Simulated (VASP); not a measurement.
# ZrS2: input slips in a phonon run and what they do

Aim: see how common mistakes in a phonon run show up, on ZrS2. The starting structure is a computed structure from the Materials Project.

Method: Kohn-Sham DFT with plane waves and PAW; LDA, in VASP 6.6.1.

### Step 1. Starting point

The structure is trigonal, space group P-3m1 (No. 164). Conventional cell: a = 3.691 Å, b = 3.691 Å, c = 6.041 Å, α = 90.00°, β = 90.00°, γ = 120.00°. Nearest to Zr lie 6 S at 2.57 Å. Nearest to S lie 3 Zr at 2.57 Å. Farther neighbours and most contacts between anions are not listed.

As a file:

```xyz
3
Lattice="3.6914 0.0000 0.0000 -1.8457 3.1968 0.0000 0.0000 0.0000 6.0411" Properties=species:S:1:pos:R:3 pbc="T T T"
Zr    0.0000    0.0000    0.0000
S     0.0000    2.1312    1.4372
S     1.8457    1.0656    4.6038
```

### Step 2. Reference modes

The cell comes from a relaxation at this level, not shown (63.23 Å³).

Input file INCAR:

```
SYSTEM = ZrS2
PREC = Accurate
ENCUT = 450
EDIFF = 1E-08
NELM = 100
ISMEAR = 0
SIGMA = 0.03
LREAL = .FALSE.
ALGO = Normal
GGA = CA
NBANDS = 18
LORBIT = 11
LWAVE = .FALSE.
LCHARG = .FALSE.
KPAR = 2
IBRION = 8
LEPSILON = .TRUE.
ISIF = 2
```

Input file POSCAR:

```
ZrS2
1.0
    3.5954420484      0.0000000000      0.0000000000
   -1.7977210242      3.1137441517      0.0000000000
    0.0000000000      0.0000000000      5.6479013631
Zr S
1 2
Direct
    0.0000000000      0.0000000000      0.0000000000
    0.3333333333      0.6666666667      0.2572710924
    0.6666666667      0.3333333333      0.7427289076
```

Input file KPOINTS:

```
Automatic mesh
0
Gamma
10 10 6
0 0 0
```

Potentials, in the order of the species: Zr_sv and S (LDA family, release 64).

Launch:

```console
> mpirun -np 2 vasp_std
```

Output:

```text
[banner, memory and clock lines left out]
running    2 mpi-ranks, on    1 nodes
 distrk:  each k-point on    1 cores,    2 groups
 distr:  one band on    1 cores,    1 groups

 POSCAR found type information on POSCAR ZrS
 POSCAR found :  2 types and       3 ions
 LDA part: xc-table for (Slater(with rela. corr.)+CA(PZ))
 , standard interpolation
 POSCAR, INCAR and KPOINTS ok, starting setup
 FFT: planning ... GRIDC
 FFT: planning ... GRID_SOFT
 FFT: planning ... GRID
 WAVECAR not read
 entering main loop
       N       E                     dE             d eps       ncg     rms          rms(c)
DAV:   1     0.153653856892E+03    0.15365E+03   -0.11282E+04  2592   0.111E+03
DAV:   2    -0.166217947036E+02   -0.17028E+03   -0.16699E+03  3340   0.281E+02
DAV:   3    -0.251370606217E+02   -0.85153E+01   -0.84781E+01  4330   0.573E+01
DAV:   4    -0.253286512605E+02   -0.19159E+00   -0.19144E+00  3682   0.751E+00
DAV:   5    -0.253331613035E+02   -0.45100E-02   -0.45091E-02  4022   0.970E-01    0.176E+01
DAV:   6    -0.234943588441E+02    0.18388E+01   -0.62115E+00  2958   0.141E+01    0.844E+00
DAV:   7    -0.234052034005E+02    0.89155E-01   -0.58114E-01  3724   0.424E+00    0.389E+00
DAV:   8    -0.233991833113E+02    0.60201E-02   -0.82118E-02  3382   0.167E+00    0.714E-01
DAV:   9    -0.233975635181E+02    0.16198E-02   -0.96897E-03  2958   0.679E-01    0.449E-01
DAV:  10    -0.233976467312E+02   -0.83213E-04   -0.19181E-03  3502   0.325E-01    0.312E-01
DAV:  11    -0.233975803183E+02    0.66413E-04   -0.14661E-04  3224   0.968E-02    0.605E-02
DAV:  12    -0.233975816967E+02   -0.13784E-05   -0.29379E-05  3158   0.339E-02    0.261E-02
DAV:  13    -0.233975801537E+02    0.15430E-05   -0.66438E-06  2900   0.146E-02    0.770E-03
DAV:  14    -0.233975801612E+02   -0.75247E-08   -0.30246E-07  3882   0.307E-03    0.238E-03
DAV:  15    -0.233975801564E+02    0.48417E-08   -0.29836E-08  2770   0.106E-03
   1 F= -.23397580E+02 E0= -.23397580E+02  d E =-.181893E-18
 Linear response reoptimize wavefunctions to high precision
DAV:   1    -0.233975801575E+02   -0.11262E-08   -0.87901E-09  3228   0.551E-04
DAV:   2    -0.233975801575E+02   -0.27740E-10   -0.10535E-10  1664   0.732E-05
 Linear response G [H, r] |phi>, progress :
  Direction:   1
       N       E                     dE             d eps       ncg     rms
RMM:   1    -0.943128220354E+02   -0.94313E+02    0.68219E+02  5562   0.164E+02
RMM:   2    -0.902586251950E+02    0.40542E+01   -0.34866E+01  4977   0.316E+01
RMM:   3    -0.920200859862E+02   -0.17615E+01   -0.10939E+01  6224   0.111E+01
RMM:   4    -0.923665362241E+02   -0.34645E+00   -0.31399E+00  6490   0.529E+00
RMM:   5    -0.924371509988E+02   -0.70615E-01   -0.60573E-01  6528   0.218E+00
RMM:   6    -0.924510922709E+02   -0.13941E-01   -0.11939E-01  6609   0.922E-01
RMM:   7    -0.924535774669E+02   -0.24852E-02   -0.18542E-02  6640   0.369E-01
RMM:   8    -0.924540862250E+02   -0.50876E-03   -0.39774E-03  6746   0.161E-01
RMM:   9    -0.924541775955E+02   -0.91370E-04    0.34100E-03  6762   0.744E-02
RMM:  10    -0.924541804988E+02   -0.29033E-05   -0.61236E-03  6829   0.363E-02
RMM:  11    -0.924541889394E+02   -0.84407E-05    0.28522E-05  6790   0.191E-02
RMM:  12    -0.924541833049E+02    0.56345E-05    0.34932E-04  6693   0.105E-02
RMM:  13    -0.924541863527E+02   -0.30478E-05    0.88540E-04  6637   0.663E-03
RMM:  14    -0.924541827218E+02    0.36309E-05    0.55201E-04  6470   0.464E-03
RMM:  15    -0.924541848048E+02   -0.20830E-05   -0.11133E-05  6313   0.374E-03
RMM:  16    -0.924541831910E+02    0.16138E-05    0.12212E-04  6121   0.327E-03
RMM:  17    -0.924541842226E+02   -0.10316E-05   -0.60802E-05  5935   0.304E-03
RMM:  18    -0.924541832950E+02    0.92760E-06    0.91585E-05  5623   0.294E-03
RMM:  19    -0.924541838007E+02   -0.50569E-06   -0.10342E-04  5416   0.288E-03
RMM:  20    -0.924541832273E+02    0.57335E-06    0.76823E-05  5243   0.286E-03
 Linear response G [H, r] |phi>, progress :
  Direction:   2
       N       E                     dE             d eps       ncg     rms
RMM:   1    -0.901629554479E+02   -0.90163E+02    0.73445E+02  5613   0.166E+02
RMM:   2    -0.911292508122E+02   -0.96630E+00   -0.38599E+01  5055   0.329E+01
RMM:   3    -0.929763883846E+02   -0.18471E+01   -0.11898E+01  6278   0.118E+01
RMM:   4    -0.933689240005E+02   -0.39254E+00   -0.32769E+00  6602   0.550E+00
RMM:   5    -0.934458077340E+02   -0.76884E-01   -0.67888E-01  6616   0.232E+00
RMM:   6    -0.934608257879E+02   -0.15018E-01   -0.15284E-01  6727   0.102E+00
RMM:   7    -0.934638062005E+02   -0.29804E-02   -0.17112E-02  6738   0.411E-01
RMM:   8    -0.934643738882E+02   -0.56769E-03    0.55103E-04  6857   0.183E-01
RMM:   9    -0.934645354521E+02   -0.16156E-03    0.33891E-04  6952   0.826E-02
RMM:  10    -0.934645593911E+02   -0.23939E-04    0.35551E-04  6995   0.403E-02
RMM:  11    -0.934645705036E+02   -0.11113E-04    0.59205E-04  6980   0.208E-02
RMM:  12    -0.934645724699E+02   -0.19662E-05    0.97074E-04  6860   0.113E-02
RMM:  13    -0.934645737062E+02   -0.12363E-05    0.28093E-04  6787   0.710E-03
RMM:  14    -0.934645740394E+02   -0.33322E-06    0.21569E-04  6659   0.498E-03
RMM:  15    -0.934645740606E+02   -0.21199E-07    0.10833E-04  6522   0.398E-03
RMM:  16    -0.934645744283E+02   -0.36770E-06    0.54737E-05  6284   0.349E-03
[...]
RMM:  19    -0.658433823460E+00    0.45742E-07   -0.18052E-06 16423   0.116E-03    0.647E-04
 first order change of Fermi-energy   0.15969E-04
 force on displaced ion       1 direction 1 :  -3.905   0.000   0.000
 Born effective charge ion    1 direction 1 :   7.159   0.000   0.000
 Linear response progress:
  Degree of freedom:   2/  4
       N       E                     dE             d eps       ncg     rms          rms(c)
RMM:   1    -0.790805632633E+00   -0.79081E+00    0.31092E+00  2919   0.149E+01
RMM:   2    -0.739054872964E+00    0.51751E-01   -0.18030E-01  4131   0.260E+00    0.234E-01
RMM:   3    -0.741702377231E+00   -0.26475E-02   -0.43702E-02  5117   0.788E-01    0.114E-01
RMM:   4    -0.744834468323E+00   -0.31321E-02   -0.12147E-02  6027   0.286E-01    0.958E-02
RMM:   5    -0.745106233560E+00   -0.27177E-03   -0.22448E-04  6154   0.657E-02    0.507E-02
RMM:   6    -0.745163975335E+00   -0.57742E-04   -0.52118E-05  5869   0.352E-02    0.623E-03
RMM:   7    -0.745147354648E+00    0.16621E-04   -0.14613E-05  6435   0.155E-02    0.307E-03
RMM:   8    -0.745130773843E+00    0.16581E-04   -0.95401E-06  6734   0.940E-03    0.128E-03
RMM:   9    -0.745139427955E+00   -0.86541E-05   -0.92622E-08  6335   0.503E-03    0.223E-04
RMM:  10    -0.745136595800E+00    0.28322E-05    0.25114E-06  6806   0.306E-03    0.220E-04
RMM:  11    -0.745135670362E+00    0.92544E-06   -0.39422E-06  6646   0.211E-03    0.812E-05
RMM:  12    -0.745135431958E+00    0.23840E-06    0.27783E-08  6832   0.154E-03    0.753E-05
RMM:  13    -0.745135057812E+00    0.37415E-06   -0.95483E-07  6829   0.118E-03    0.586E-05
RMM:  14    -0.745134589492E+00    0.46832E-06    0.61122E-08  6712   0.943E-04    0.185E-05
RMM:  15    -0.745134702787E+00   -0.11330E-06    0.11601E-07  6813   0.771E-04    0.122E-05
RMM:  16    -0.745134570345E+00    0.13244E-06   -0.14900E-08  6803   0.642E-04    0.170E-05
RMM:  17    -0.745134603732E+00   -0.33388E-07   -0.31412E-07  6869   0.544E-04    0.376E-05
RMM:  18    -0.745134578894E+00    0.24839E-07    0.38722E-08  6674   0.468E-04    0.420E-05
RMM:  19    -0.745134573838E+00    0.50560E-08   -0.15406E-07  6616   0.406E-04    0.569E-05
RMM:  20    -0.745134564109E+00    0.97283E-08   -0.37847E-07  6506   0.358E-04    0.604E-05
RMM:  21    -0.745134547123E+00    0.16986E-07   -0.16767E-07  6591   0.316E-04    0.663E-05
RMM:  22    -0.745134585067E+00   -0.37943E-07   -0.30606E-07  6323   0.283E-04    0.787E-05
RMM:  23    -0.745134457156E+00    0.12791E-06   -0.35601E-07  6089   0.258E-04    0.678E-05
 first order change of Fermi-energy   0.14389E-02
 force on displaced ion       1 direction 3 :   0.000  -0.000 -14.790
 Born effective charge ion    1 direction 3 :   0.000   0.000   2.247
 Linear response progress:
  Degree of freedom:   3/  4
       N       E                     dE             d eps       ncg     rms          rms(c)
RMM:   1    -0.115685031603E+00   -0.11569E+00   -0.12847E-01 28345   0.177E+00
RMM:   2    -0.102519825767E+00    0.13165E-01   -0.10424E-02 21691   0.525E-01    0.136E-01
RMM:   3    -0.103022775824E+00   -0.50295E-03   -0.11698E-03 22983   0.176E-01    0.670E-02
RMM:   4    -0.103569410695E+00   -0.54663E-03   -0.46432E-04 23110   0.931E-02    0.184E-02
RMM:   5    -0.103582218882E+00   -0.12808E-04   -0.11946E-04 26496   0.365E-02    0.126E-02
RMM:   6    -0.103587190739E+00   -0.49719E-05   -0.17786E-05 26913   0.147E-02    0.407E-03
RMM:   7    -0.103596297602E+00   -0.91069E-05   -0.21999E-05 27193   0.642E-03    0.214E-03
RMM:   8    -0.103604175035E+00   -0.78774E-05   -0.11244E-05 27814   0.335E-03    0.527E-04
RMM:   9    -0.103600974834E+00    0.32002E-05   -0.43258E-06 28519   0.154E-03    0.294E-04
RMM:  10    -0.103602285946E+00   -0.13111E-05   -0.86322E-06 28426   0.833E-04    0.108E-04
RMM:  11    -0.103602534617E+00   -0.24867E-06   -0.59201E-07 29660   0.435E-04    0.653E-05
RMM:  12    -0.103602674965E+00   -0.14035E-06   -0.19143E-06 28066   0.244E-04    0.184E-05
RMM:  13    -0.103602608299E+00    0.66667E-07   -0.47996E-07 29371   0.153E-04    0.130E-05
RMM:  14    -0.103602669616E+00   -0.61317E-07   -0.55811E-07 28303   0.110E-04    0.432E-06
RMM:  15    -0.103602698081E+00   -0.28465E-07   -0.14391E-07 29352   0.855E-05    0.177E-06
RMM:  16    -0.103602704066E+00   -0.59849E-08   -0.15002E-07 28093   0.730E-05    0.182E-06
RMM:  17    -0.103602697758E+00    0.63076E-08   -0.45754E-08 27613   0.667E-05    0.953E-07
 first order change of Fermi-energy  -0.38924E-05
 force on displaced ion       2 direction 1 :  -4.770   0.001   0.000
 Born effective charge ion    2 direction 1 :  -3.608   0.000  -0.000
 Linear response progress:
  Degree of freedom:   4/  4
       N       E                     dE             d eps       ncg     rms          rms(c)
RMM:   1    -0.136590219224E+00   -0.13659E+00   -0.12259E-01  6565   0.176E+00
RMM:   2    -0.122078231050E+00    0.14512E-01   -0.10544E-02  4985   0.518E-01    0.242E-01
RMM:   3    -0.122397837240E+00   -0.31961E-03   -0.11853E-03  5132   0.176E-01    0.141E-01
RMM:   4    -0.122659211266E+00   -0.26137E-03   -0.30977E-04  5543   0.706E-02    0.614E-02
RMM:   5    -0.122811658347E+00   -0.15245E-03   -0.71801E-05  5793   0.358E-02    0.135E-02
RMM:   6    -0.122785236752E+00    0.26422E-04   -0.19841E-05  6053   0.157E-02    0.629E-03
RMM:   7    -0.122775321236E+00    0.99155E-05   -0.15581E-05  6109   0.789E-03    0.248E-03
RMM:   8    -0.122778974246E+00   -0.36530E-05   -0.22162E-05  6337   0.359E-03    0.927E-04
RMM:   9    -0.122780106370E+00   -0.11321E-05   -0.60488E-06  6367   0.166E-03    0.395E-04
RMM:  10    -0.122781409945E+00   -0.13036E-05   -0.64279E-08  6259   0.956E-04    0.238E-04
RMM:  11    -0.122780834897E+00    0.57505E-06    0.42910E-07  6412   0.504E-04    0.835E-05
RMM:  12    -0.122780941733E+00   -0.10684E-06   -0.19025E-06  6460   0.276E-04    0.560E-05
RMM:  13    -0.122780943990E+00   -0.22561E-08   -0.33973E-07  6697   0.155E-04    0.294E-05
RMM:  14    -0.122780929656E+00    0.14334E-07   -0.26782E-07  6292   0.101E-04    0.119E-05
RMM:  15    -0.122780970054E+00   -0.40399E-07   -0.82976E-08  6335   0.822E-05    0.420E-06
RMM:  16    -0.122780968542E+00    0.15125E-08    0.62102E-09  6442   0.662E-05    0.196E-06
 first order change of Fermi-energy  -0.49442E+00
 force on displaced ion       2 direction 3 :  -0.000   0.000  -9.769
 Born effective charge ion    2 direction 3 :   0.000   0.000  -1.126
 Born effective charges drift removed
 Linear response finished
```

Wall time 15 min (2 MPI ranks of AMD EPYC 9R45, shared host); peak memory 1.3 GiB.

The logs omit lines about the potential files and the build; timing stands in the text.

(Continued in part 2 of 3.)

[Lines on the potential files, build, host, timing and source positions are cut from VASP's logs without a mark.]

[Logs are printed without paths, hosts, clocks, repeated set-up lines and the standing remarks that a program may print on its own settings, such as how far it seeks lower states.]

[Hosts, paths, dates, database ids (printed as entryN), source tags and the programs' standing remarks are cut or masked in the printed files.]
